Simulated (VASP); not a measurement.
# Bi2Pd (Urvantsevite): input slips in a relaxation and what they do

Some relaxations of Bi2Pd (Urvantsevite) get a fault in the input on purpose. Which of them show, and how? The starting structure is a measured crystal structure from the Crystallography Open Database.

Program: VASP 6.6.1. Level of theory: Kohn-Sham DFT with plane waves and PAW; PBEsol. Results are calculated unless marked as measured.

## (1) Starting point

It takes space group I4/mmm (No. 139, tetragonal). Conventional cell: a = 3.362 Å, b = 3.362 Å, c = 12.983 Å, α = 90.00°, β = 90.00°, γ = 90.00°. Bi has 4 Pd at 2.97 Å nearest. Pd has 8 Bi at 2.97 Å nearest. Farther neighbours are not listed.

Coordinates:

```cif
data_structure
_symmetry_space_group_name_H-M 'P 1'
_symmetry_Int_Tables_number 1
_cell_length_a 6.9131
_cell_length_b 6.9131
_cell_length_c 6.9131
_cell_angle_alpha 151.854
_cell_angle_beta 151.854
_cell_angle_gamma 40.227
_cell_volume 73.37
loop_
_atom_site_label
_atom_site_type_symbol
_atom_site_fract_x
_atom_site_fract_y
_atom_site_fract_z
_atom_site_occupancy
Bi1 Bi 0.63700 0.63700 0.00000 1
Bi2 Bi 0.36300 0.36300 0.00000 1
Pd3 Pd 0.00000 0.00000 0.00000 1
```

## (2) Reference relaxation

File INCAR:

```
SYSTEM = Bi2Pd
PREC = Accurate
ENCUT = 450
EDIFF = 1E-06
NELM = 100
ISMEAR = 1
SIGMA = 0.1
LREAL = .FALSE.
ALGO = Normal
GGA = PS
NBANDS = 26
LORBIT = 11
LWAVE = .FALSE.
LCHARG = .FALSE.
KPAR = 2
IBRION = 2
NSW = 50
ISIF = 3
EDIFFG = -0.01
```

File POSCAR:

```
Bi2Pd
1.0
   -1.6810000000      1.6810000000      6.4915000000
    1.6810000000     -1.6810000000      6.4915000000
    1.6810000000      1.6810000000     -6.4915000000
Bi Pd
2 1
Direct
    0.6370000000      0.6370000000      0.0000000000
    0.3630000000      0.3630000000      0.0000000000
    0.0000000000      0.0000000000      0.0000000000
```

File KPOINTS:

```
Automatic mesh
0
Gamma
12 12 12
0 0 0
```

The projector-augmented-wave data sets are Bi_d and Pd (PBE family, release 64).

On the command line:

```bash
> mpirun -np 2 vasp_std
```

What it wrote:

```text
[banner, memory and clock lines left out]
running    2 mpi-ranks, on    1 nodes
 distrk:  each k-point on    1 cores,    2 groups
 distr:  one band on    1 cores,    1 groups

 POSCAR found type information on POSCAR BiPd
 POSCAR found :  2 types and       3 ions
|                                                                             |
|               ----> ADVICE to this user running VASP <----                  |
|                                                                             |
|     You enforced a specific xc type in the INCAR file but a different       |
|     [... a line on the potential file left out ...]
|     I HOPE YOU KNOW WHAT YOU ARE DOING!                                     |
|                                                                             |

 LDA part: xc-table for (Slater+PW92), standard interpolation
 POSCAR, INCAR and KPOINTS ok, starting setup
 FFT: planning ... GRIDC
 FFT: planning ... GRID_SOFT
 FFT: planning ... GRID
 WAVECAR not read
 entering main loop
       N       E                     dE             d eps       ncg     rms          rms(c)
DAV:   1     0.393302390265E+03    0.39330E+03   -0.19166E+04  8512   0.172E+03
DAV:   2     0.188063402055E+02   -0.37450E+03   -0.36700E+03  8638   0.460E+02
DAV:   3    -0.143601633525E+02   -0.33167E+02   -0.32727E+02 10202   0.152E+02
DAV:   4    -0.154475869683E+02   -0.10874E+01   -0.10854E+01 10234   0.290E+01
DAV:   5    -0.154912958921E+02   -0.43709E-01   -0.43704E-01 11610   0.528E+00    0.441E+00
DAV:   6    -0.153106430431E+02    0.18065E+00   -0.31449E-01  9410   0.446E+00    0.223E+00
DAV:   7    -0.152739719913E+02    0.36671E-01   -0.15359E-01  9976   0.292E+00    0.845E-01
DAV:   8    -0.152674461225E+02    0.65259E-02   -0.51332E-02  8934   0.148E+00    0.375E-01
DAV:   9    -0.152665985501E+02    0.84757E-03   -0.56058E-03 11114   0.636E-01    0.709E-02
DAV:  10    -0.152665327512E+02    0.65799E-04   -0.53823E-04  9166   0.174E-01    0.290E-02
DAV:  11    -0.152665330888E+02   -0.33758E-06   -0.72197E-05 11310   0.654E-02    0.556E-03
DAV:  12    -0.152665323384E+02    0.75040E-06   -0.49115E-06  8316   0.196E-02
   1 F= -.15266532E+02 E0= -.15266607E+02  d E =-.152665E+02
[...]
2 F= -.15267083E+02 E0= -.15267127E+02  d E =-.550764E-03
[...]
3 F= -.15270714E+02 E0= -.15270775E+02  d E =-.418215E-02
[...]
4 F= -.15271146E+02 E0= -.15271186E+02  d E =-.431245E-03
[...]
5 F= -.15271658E+02 E0= -.15271681E+02  d E =-.943178E-03
[...]
6 F= -.15271658E+02 E0= -.15271680E+02  d E =-.943272E-03
[...]
7 F= -.15271691E+02 E0= -.15271716E+02  d E =-.331797E-04
 trial-energy change:   -0.000033  1 .order   -0.000034   -0.000041   -0.000028
 step:   4.2413(harm=  4.2413)  dis= 0.00346  next Energy=   -15.271720 (dE=-0.624E-04)
 bond charge predicted
       N       E                     dE             d eps       ncg     rms          rms(c)
DAV:   1    -0.152715921017E+02    0.98780E-04   -0.80192E-02  9888   0.164E+00    0.734E-02
DAV:   2    -0.152717703778E+02   -0.17828E-03   -0.35482E-03  9230   0.489E-01    0.424E-02
DAV:   3    -0.152717395313E+02    0.30847E-04   -0.27256E-04 11432   0.145E-01    0.249E-02
DAV:   4    -0.152717198543E+02    0.19677E-04   -0.10761E-04 11214   0.124E-01    0.641E-03
DAV:   5    -0.152717197023E+02    0.15196E-06   -0.96931E-06  9188   0.371E-02
   8 F= -.15271720E+02 E0= -.15271752E+02  d E =-.619371E-04
 curvature:  -2.16 expect dE=-0.268E-04 dE for cont linesearch -0.152E-06
 trial: gam= 0.39983 g(F)=  0.307E-06 g(S)=  0.121E-04 ort = 0.145E-05 (trialstep = 0.197E+01)
 search vector abs. value=  0.183E-04
 reached required accuracy - stopping structural energy minimisation
```

Elapsed: 9.2 min, on 2 MPI ranks of Intel Xeon 6975P-C (Granite Rapids), shared host; peak memory 0.97 GiB.

The logs omit lines about the potential files and the build; timing stands in the text.

Parts of OUTCAR (step 2):

```text
ion  position               nearest neighbor table
   1  0.637  0.637  0.000-   3 2.97   3 2.97   3 2.97   3 2.97   2 3.56   2 3.78   2 3.78   2 3.78
                             2 3.78
   2  0.363  0.363  0.000-   3 2.97   3 2.97   3 2.97   3 2.97   1 3.56   1 3.78   1 3.78   1 3.78
                             1 3.78
   3  0.000  0.000  0.000-   1 2.97   1 2.97   1 2.97   2 2.97   1 2.97   2 2.97   2 2.97   2 2.97

  LATTYP: Found a body centered tetragonal cell.
 ALAT       =     3.3620000000
 C/A-ratio  =     3.8616894706

 Subroutine GETGRP returns: Found 16 space group operations
 (whereof 16 operations were pure point group operations)

The static configuration has the point symmetry D_4h.

 Found    163 irreducible k-points:

   k-points           NKPTS =    163   k-points in BZ     NKDIM =    163   number of bands    NBANDS=     26

   dimension x,y,z NGX =    48 NGY =   48 NGZ =   48
   dimension x,y,z NGXF=    96 NGYF=   96 NGZF=   96

   ENCUT  =  450.0 eV  33.07 Ry    5.75 a.u.  11.96 11.96 11.96*2*pi/ulx,y,z

   NELECT =      40.0000    total number of electrons

 k-points in reciprocal lattice and weights: Automatic mesh
   0.00000000  0.00000000  0.00000000       0.001
   0.08333333 -0.00000000  0.00000000       0.005
   0.16666667  0.00000000 -0.00000000       0.005
   0.25000000  0.00000000  0.00000000       0.005
   0.33333333  0.00000000 -0.00000000       0.005
   0.41666667  0.00000000 -0.00000000       0.005
   0.50000000  0.00000000  0.00000000       0.002
   0.08333333  0.08333333  0.00000000       0.005
   0.16666667  0.08333333  0.00000000       0.009
[...]
-0.41666667 -0.41666667  0.41666667       0.001
   0.50000000  0.50000000  0.50000000       0.001

 average (electrostatic) potential at core
       1-101.7530       2-101.7530       3 -71.5487

 E-fermi :   9.2072

 k-point     1 :       0.0000    0.0000    0.0000
  band No.  band energies     occupation
    ...
     14       5.2307      2.00000
     15       5.9565      2.00000
     16       5.9565      2.00000
     17       6.3896      2.00000
     18       6.5639      2.00000
     19      11.0718     -0.00000
     20      11.6092      0.00000
     21      11.6092      0.00000
     22      12.3068      0.00000
     23      12.3068      0.00000
    ...

 k-point     2 :       0.0833   -0.0000    0.0000
  band No.  band energies     occupation
    ...
     14       5.2497      2.00000
     15       5.9111      2.00000
     16       5.9828      2.00000
     17       6.3924      2.00000
     18       6.5029      2.00000
     19      10.2843     -0.00000
     20      10.7243     -0.00000
     21      11.7141      0.00000
     22      12.0323      0.00000
     23      12.4130      0.00000
    ...

 k-point     3 :       0.1667    0.0000   -0.0000
  band No.  band energies     occupation
    ...
     15       5.7800      2.00000
     16       6.0539      2.00000
     17       6.3471      2.00000
     18       6.3933      2.00000
     19       8.6118      2.00000
     20       9.3377     -0.06916
     21      11.9896      0.00000
     22      11.9952      0.00000
     23      12.7274      0.00000
     24      15.4682      0.00000
    ...

  Total       -0.0103648     -0.0103648     -0.0231607      0.0000000      0.0000000      0.0000000
  in kB       -0.2296648     -0.2296648     -0.5132009      0.0000000      0.0000000      0.0000000
  external PRESSURE =      -0.3241768 kB  Pullay stress =       0.0000000 kB

  energy-cutoff  :      450.00
  volume of cell :       72.31
      direct lattice vectors                 reciprocal lattice vectors
    -1.681428379  1.681428379  6.393788194     0.000000000  0.297366219  0.078200901
     1.681428379 -1.681428379  6.393788194     0.297366219  0.000000000  0.078200901
     1.681428379  1.681428379 -6.393788194     0.297366219  0.297366219  0.000000000

 POSITION                                       TOTAL-FORCE (eV/Angst)
 -----------------------------------------------------------------------------------
      0.00000      0.00000      8.14638         0.000000      0.000000     -0.001782
      0.00000      0.00000      4.64120        -0.000000     -0.000000      0.001782
      0.00000      0.00000      0.00000        -0.000000     -0.000000      0.000000
 -----------------------------------------------------------------------------------
    total drift:                               -0.000000     -0.000000      0.000000

  FREE ENERGIE OF THE ION-ELECTRON SYSTEM (eV)
  ---------------------------------------------------
  free  energy   TOTEN  =       -15.2717197023 eV

  energy  without entropy=      -15.2718166871  energy(sigma->0) =      -15.27175203

 reached required accuracy - stopping structural energy minimisation

 total charge
# of ion       s       p       d       tot
------------------------------------------
    1        1.543   1.294   9.938  12.775
    2        1.543   1.294   9.938  12.775
    3        0.403   0.394   8.614   9.411
--------------------------------------------------
tot          3.489   2.982  28.489  34.960

[... 3 further parts left out ...]
```

The PAW data sets were made with PBE, which is usual practice but a small mismatch for other functionals. The run keeps the 16 symmetry operations of its start, so it cannot find a distortion of lower symmetry.

The reference relaxation ends at 24.102 Å³ an atom.

## (3) Relaxation with the cell held fixed (ISIF = 2)

A slip made on purpose: the cell held fixed (ISIF = 2). Against step 2 the input has ISIF = 2 (also changed: NELM).

INCAR, as its differences from that of step 2:

```diff
@@ -4,3 +4,3 @@
 EDIFF = 1E-06
-NELM = 100
+NELM = 60
 ISMEAR = 1
@@ -17,3 +17,3 @@
 NSW = 50
-ISIF = 3
+ISIF = 2
 EDIFFG = -0.01
```

POSCAR is that of step 2.

KPOINTS is that of step 2.

On the command line:

```bash
> mpirun -np 2 vasp_std
```

What it wrote:

```text
[banner, memory and clock lines left out]
running    2 mpi-ranks, on    1 nodes
[...]
[... a notice as in an earlier step ...]

 LDA part: xc-table for (Slater+PW92), standard interpolation
 POSCAR, INCAR and KPOINTS ok, starting setup
[...]
entering main loop
       N       E                     dE             d eps       ncg     rms          rms(c)
[... 12 cycles as in an earlier step ...]
   1 F= -.15266532E+02 E0= -.15266607E+02  d E =-.152665E+02
[... from here on, the cycles between the ionic steps are left out ...]
   2 F= -.15267320E+02 E0= -.15267387E+02  d E =-.787938E-03
   3 F= -.15267969E+02 E0= -.15268015E+02  d E =-.143662E-02
   4 F= -.15268043E+02 E0= -.15268078E+02  d E =-.151073E-02
[...]
reached required accuracy - stopping structural energy minimisation
```

Elapsed: 4 min, on 2 MPI ranks; peak memory 0.96 GiB.

From OUTCAR (step 3):

```text
  Total       -0.3027317     -0.3027317     -0.4683170      0.0000000      0.0000000      0.0000000
  in kB       -6.6104033     -6.6104033    -10.2261004      0.0000000      0.0000000      0.0000000
  external PRESSURE =      -7.8156356 kB  Pullay stress =       0.0000000 kB

 POSITION                                       TOTAL-FORCE (eV/Angst)
 -----------------------------------------------------------------------------------
      1.68100      1.68100      1.76366         0.000000      0.000000      0.001171
      1.68100      1.68100     -1.76366        -0.000000     -0.000000     -0.001171
      0.00000      0.00000     12.98300        -0.000000     -0.000000      0.000000
 -----------------------------------------------------------------------------------
    total drift:                                0.000000      0.000000     -0.000000

  FREE ENERGIE OF THE ION-ELECTRON SYSTEM (eV)
  ---------------------------------------------------
  free  energy   TOTEN  =       -15.2680430696 eV

  energy  without entropy=      -15.2681472574  energy(sigma->0) =      -15.26807780

[... 2 parts as in an earlier step ...]

[... 2 further parts left out ...]
[key lines of the parts left out:]
E-fermi :   8.9912
```

With the cell held fixed (ISIF = 2) the cell ends at 24.458 Å³ an atom, +1.48 % from the reference, a by +0.0 % and c by +1.5 %.

## (4) Relaxation with too few electronic steps

A slip made on purpose: too few electronic steps. Against step 2 the input has NELM = 4 (also changed: NSW).

INCAR, as its differences from that of step 3:

```diff
@@ -4,3 +4,3 @@
 EDIFF = 1E-06
-NELM = 60
+NELM = 4
 ISMEAR = 1
@@ -16,4 +16,4 @@
 IBRION = 2
-NSW = 50
-ISIF = 2
+NSW = 30
+ISIF = 3
 EDIFFG = -0.01
```

POSCAR is that of step 3.

KPOINTS is that of step 3.

On the command line:

```bash
> mpirun -np 2 vasp_std
```

What it wrote:

```text
[... set-up lines as in an earlier step ...]
 entering main loop
       N       E                     dE             d eps       ncg     rms          rms(c)
[... 4 cycles as in an earlier step ...]
 -----------------------------------------------------------------------------
|                                                                             |
|           W    W    AA    RRRRR   N    N  II  N    N   GGGG   !!!           |
|           W    W   A  A   R    R  NN   N  II  NN   N  G    G  !!!           |
|           W    W  A    A  R    R  N N  N  II  N N  N  G       !!!           |
|           W WW W  AAAAAA  RRRRR   N  N N  II  N  N N  G  GGG   !            |
|           WW  WW  A    A  R   R   N   NN  II  N   NN  G    G                |
|           W    W  A    A  R    R  N    N  II  N    N   GGGG   !!!           |
|                                                                             |
|     The electronic self-consistency was not achieved in the given           |
|     number of steps (NELM). The forces and other quantities evaluated       |
[...]
|     density mixing parameters otherwise.                                    |
|                                                                             |
 -----------------------------------------------------------------------------

   1 F= -.15447587E+02 E0= -.15447545E+02  d E =-.154476E+02
[...]
|     The electronic self-consistency was not achieved in the given           |
[... from here on, the cycles between the ionic steps are left out ...]
   2 F= -.32176286E+01 E0= -.32176115E+01  d E =0.122300E+02
[...]
|     The electronic self-consistency was not achieved in the given           |
   3 F= -.13509210E+02 E0= -.13509211E+02  d E =0.193838E+01
   4 F= -.15072213E+02 E0= -.15072040E+02  d E =0.375374E+00
   5 F= -.15198920E+02 E0= -.15198917E+02  d E =0.248667E+00
   6 F= -.15268021E+02 E0= -.15268092E+02  d E =0.179566E+00
   7 F= -.15269868E+02 E0= -.15269940E+02  d E =0.177719E+00
   8 F= -.15269397E+02 E0= -.15269470E+02  d E =0.178190E+00
   9 F= -.15269558E+02 E0= -.15269630E+02  d E =0.178029E+00
[...]
hard stop encountered!  aborting job ...
[...]
soft stop encountered!  aborting job ...
  10 F= -.15269828E+02 E0= -.15269901E+02  d E =0.218143E-03
 deleting file STOPCAR
```

Run time: 6.8 min. Hardware: 2 MPI ranks; peak memory 0.98 GiB.

Logs of long relaxations may skip ionic steps without a mark.

The run was stopped at its time limit, after 10 ionic steps.

[end of part 1 of 2]

[Lines on the potential files, build, host, timing and source positions are cut from VASP's logs without a mark.]

[Logs are printed without paths, hosts, clocks, repeated set-up lines and the standing remarks that a program may print on its own settings, such as how far it seeks lower states.]

[Hosts, paths, dates, database ids (printed as entryN), source tags and the programs' standing remarks are cut or masked in the printed files.]
